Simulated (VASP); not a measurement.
A run of VASP 6.6.1 is set up as follows.

INCAR

```
SYSTEM = K3Ag12Se8
PREC = Accurate
ENCUT = 520
EDIFF = 1E-6
ISMEAR = -1
SIGMA = 0.1
LREAL = Auto
LASPH = .TRUE.
NELM = 60
ALGO = Fast
ISIF = 2
LWAVE = .FALSE.
LCHARG = .FALSE.
GGA = PE
NBANDS = 120
```

KPOINTS

```
Automatic mesh
0
G
  2 2 2
  0 0 0
```

File POSCAR:

```
K3Ag12Se8
1.0
   -0.0000002600      8.8232620000     -0.0000001300
    8.3573440700     -2.2058152500      0.0000000300
    3.8015500000      0.0000000000     -7.9522570000
Ag K Se
12 3 8
Direct
    0.3529436294      0.3710696595      0.5778472659
    0.1553177535      0.6193352923      0.4327055826
    0.2994152765      0.1928921432      0.3479862342
    0.2033081539      0.8101091460      0.6428186360
    0.0298070608      0.1209913235      0.5916628449
    0.4747224014      0.8941474700      0.3972248338
    0.8306467370      0.3709715898      0.5781694308
    0.6570064733      0.6335726663      0.4244569729
    0.7969632908      0.1960535539      0.3501619606
    0.7052038130      0.8072013309      0.6461937702
    0.5256122717      0.1062998287      0.6066501541
    0.9719182702      0.8816928529      0.3961870070
    0.0727515038      0.2733223371      0.9489816537
    0.4365785862      0.7399650761      0.0489327703
    0.9257766686      0.7159779588      0.0437703285
    0.2506875086      0.0253677495      0.7886104496
    0.2443212988      0.9706510241      0.2097366820
    0.1028617602      0.4064230946      0.2847865705
    0.4010862797      0.6013102551      0.7033258565
    0.7604139690      0.0250169079      0.7880446899
    0.7456783988      0.9776366722      0.2083321669
    0.5990143632      0.4033015312      0.3003518289
    0.9027270585      0.5973203564      0.7064985325
```

Potentials or basis: VASP PAW PBE potentials, release 64 (Ag, K_sv, Se).

Run with:

```console
$ cat potpaw_PBE.64/Ag/POTCAR potpaw_PBE.64/K_sv/POTCAR potpaw_PBE.64/Se/POTCAR > POTCAR
$ mpirun -np 1 vasp_std > vasp.out
```

(1) What does it give for the pressure?

(2) Predict the largest force.

(3) What does it give for the band gap on the k mesh?

## Answers

(1) 0.3 GPa.

(2) 0.019 eV/Å.

(3) none (metal or under the smearing width).

Caveat: the k mesh is coarse (spacing up to 0.42 Å⁻¹), so the values aren't converged.

The PBE single point behind this (23 atoms in its input) took 18 min on one MPI rank of AMD EPYC 9R45 (Zen 5). The host was shared with other jobs, which can slow a run.
